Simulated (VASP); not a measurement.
# Relaxed cell of NbN: a test of cutoff and mesh, part 2 of 2

Aim: test the relaxed volume of NbN against cutoff and mesh. The starting structure is a measured crystal structure from the Crystallography Open Database. The first relaxation on each setting starts from this cell expanded by 3 % in volume.

VASP 6.6.1.

Results so far: reference 10.42 Å³ an atom; a cutoff of 400 eV 10.31 Å³ an atom; an 8×8×4 mesh 10.42 Å³ an atom.

**5. Relaxation with a cutoff of 680 eV (continued)**

Level of this step: PBEsol; plane waves and PAW (Nb_sv, N) (VASP).

OUTCAR, selected parts (step 5):

```text
  Total       -0.0047972     -0.0047972     -0.0035601      0.0000000      0.0000000      0.0000000
  in kB       -0.1844298     -0.1844298     -0.1368703      0.0000000      0.0000000      0.0000000
  external PRESSURE =      -0.1685766 kB  Pullay stress =       0.0000000 kB

 POSITION                                       TOTAL-FORCE (eV/Angst)
 -----------------------------------------------------------------------------------
      1.47819      0.85343      4.12935         0.000000     -0.000000      0.000000
     -0.00000      1.70686      1.37645        -0.000000      0.000000      0.000000
      0.00000      0.00000      2.75290         0.000000      0.000000      0.000000
      0.00000      0.00000      0.00000         0.000000      0.000000      0.000000
 -----------------------------------------------------------------------------------
    total drift:                               -0.000000      0.000000     -0.000000

  FREE ENERGIE OF THE ION-ELECTRON SYSTEM (eV)
  ---------------------------------------------------
  free  energy   TOTEN  =       -44.4242262137 eV

  energy  without entropy=      -44.4235926343  energy(sigma->0) =      -44.42401502

[... 2 parts as in an earlier step ...]

[... 2 further parts left out ...]
[key lines of the parts left out:]
E-fermi :  13.8004
```

With a cutoff of 680 eV the cell ends at 10.419 Å³ an atom, -0.04 % from the reference; the bulk modulus is 340.9 GPa against 342.0 GPa.

**6. Relaxation with a 20×20×10 mesh**

Against step 2 the input has a 20×20×10 mesh. This run starts from the cell of an earlier relaxation, which isn't shown; the restart sets up the plane waves anew.

INCAR

```
SYSTEM = NbN
PREC = Accurate
ENCUT = 520
EDIFF = 1E-06
NELM = 100
ISMEAR = 1
SIGMA = 0.15
LREAL = .FALSE.
ALGO = Normal
GGA = PS
NBANDS = 24
LORBIT = 11
LWAVE = .FALSE.
LCHARG = .FALSE.
KPAR = 4
IBRION = 2
NSW = 50
ISIF = 3
EDIFFG = -0.004
```

POSCAR

```
NbN
1.0
    2.9572692663      0.0000000000      0.0000000000
   -1.4786346331      2.5610703104      0.0000000000
    0.0000000000      0.0000000000      5.5045147227
Nb N
2 2
Direct
    0.6666666667      0.3333333333      0.7500000000
    0.3333333333      0.6666666667      0.2500000000
    0.0000000000      0.0000000000      0.5000000000
    0.0000000000      0.0000000000      0.0000000000
```

KPOINTS

```
Automatic mesh
0
Gamma
20 20 10
0 0 0
```

Potentials, in the order of the species: Nb_sv and N (PBE family, release 64).

Run with:

```
$ mpirun -np 4 vasp_std
```

Output:

```text
[... set-up lines as in an earlier step ...]
 entering main loop
       N       E                     dE             d eps       ncg     rms          rms(c)
DAV:   1     0.404161086389E+03    0.40416E+03   -0.20457E+04 12680   0.161E+03
DAV:   2    -0.142649047687E+02   -0.41843E+03   -0.40773E+03 14848   0.607E+02
DAV:   3    -0.485092144837E+02   -0.34244E+02   -0.33504E+02 22784   0.134E+02
DAV:   4    -0.503392263486E+02   -0.18300E+01   -0.18240E+01 19008   0.270E+01
[...]
DAV:  11    -0.444148488830E+02    0.77144E-04   -0.76765E-04 18328   0.275E-01    0.458E-02
DAV:  12    -0.444148462268E+02    0.26563E-05   -0.25857E-05 20544   0.454E-02    0.263E-02
DAV:  13    -0.444148457818E+02    0.44498E-06   -0.33581E-06 14856   0.249E-02
   1 F= -.44414846E+02 E0= -.44414832E+02  d E =-.444148E+02
[...]
reached required accuracy - stopping structural energy minimisation
```

Wall time 2.2 min (4 MPI ranks of AMD EPYC 7R43, shared host); peak memory 1.3 GiB; 8.7 min of CPU time.

Parts of OUTCAR (step 6):

```text
  Total        0.0159366      0.0159366      0.0122741      0.0000000      0.0000000      0.0000000
  in kB        0.6124577      0.6124577      0.4717032      0.0000000      0.0000000      0.0000000
  external PRESSURE =       0.5655396 kB  Pullay stress =       0.0000000 kB

 POSITION                                       TOTAL-FORCE (eV/Angst)
 -----------------------------------------------------------------------------------
      1.47863      0.85369      4.12839        -0.000000      0.000000      0.000000
     -0.00000      1.70738      1.37613        -0.000000     -0.000000      0.000000
      0.00000      0.00000      2.75226         0.000000      0.000000      0.000000
      0.00000      0.00000      0.00000         0.000000      0.000000      0.000000
 -----------------------------------------------------------------------------------
    total drift:                               -0.000000      0.000000     -0.000000

  FREE ENERGIE OF THE ION-ELECTRON SYSTEM (eV)
  ---------------------------------------------------
  free  energy   TOTEN  =       -44.4148457818 eV

  energy  without entropy=      -44.4148031178  energy(sigma->0) =      -44.41483156

[... 1 part as in an earlier step ...]

[... 3 further parts left out ...]
[key lines of the parts left out:]
E-fermi :  13.7735
```

With a 20×20×10 mesh the cell ends at 10.422 Å³ an atom, -0.01 % from the reference; the bulk modulus is 343.2 GPa against 342.0 GPa.

**7. Comparison**

```
               run  volume (Å³/atom)  change (%)  bulk modulus (GPa)  pressure left (GPa)  core minutes
         reference            10.423           -               342.0                 0.04          11.6
a cutoff of 400 eV            10.313       -1.06               352.3                  0.0          11.0
     an 8×8×4 mesh             10.42       -0.03               343.7                -0.04          5.73
a cutoff of 680 eV            10.419       -0.04               340.9                -0.02          18.7
   a 20×20×10 mesh            10.422       -0.01               343.2                 0.06          55.7
```

Core minutes are wall time times ranks, summed over the relaxations behind a row (those for a bulk modulus apart), on shared hosts.

**8. What came out**

```
volume of the reference                          : 10.42 Å³/atom
volume against the reference, a cutoff of 400 eV : -1.06 %
volume against the reference, an 8×8×4 mesh      : -0.03 %
volume against the reference, a cutoff of 680 eV : -0.04 %
volume against the reference, a 20×20×10 mesh    : -0.01 %
```

In words: The volume moves most with a cutoff of 400 eV: -1.06 % against the reference (520 eV, 14×14×6 mesh). On finer settings it changes by -0.04 % with a cutoff of 680 eV and -0.01 % with a 20×20×10 mesh. The relaxations stop with up to 0.06 GPa left, which at the bulk modulus found here is 0.02 % of the volume, and more along a soft axis. A cell that shrinks at the lower cutoff is the usual mark of Pulay stress, the error that a plane-wave basis makes when it is kept while the volume changes. The bulk modulus is more sensitive: it changes by +3.0 % with a cutoff of 400 eV. Further runs on this material are not shown.

[Lines on the potential files, build, host, timing and source positions are cut from VASP's logs without a mark.]

[Logs are printed without paths, hosts, clocks, repeated set-up lines and the standing remarks that a program may print on its own settings, such as how far it seeks lower states.]

[Hosts, paths, dates, database ids (printed as entryN), source tags and the programs' standing remarks are cut or masked in the printed files.]
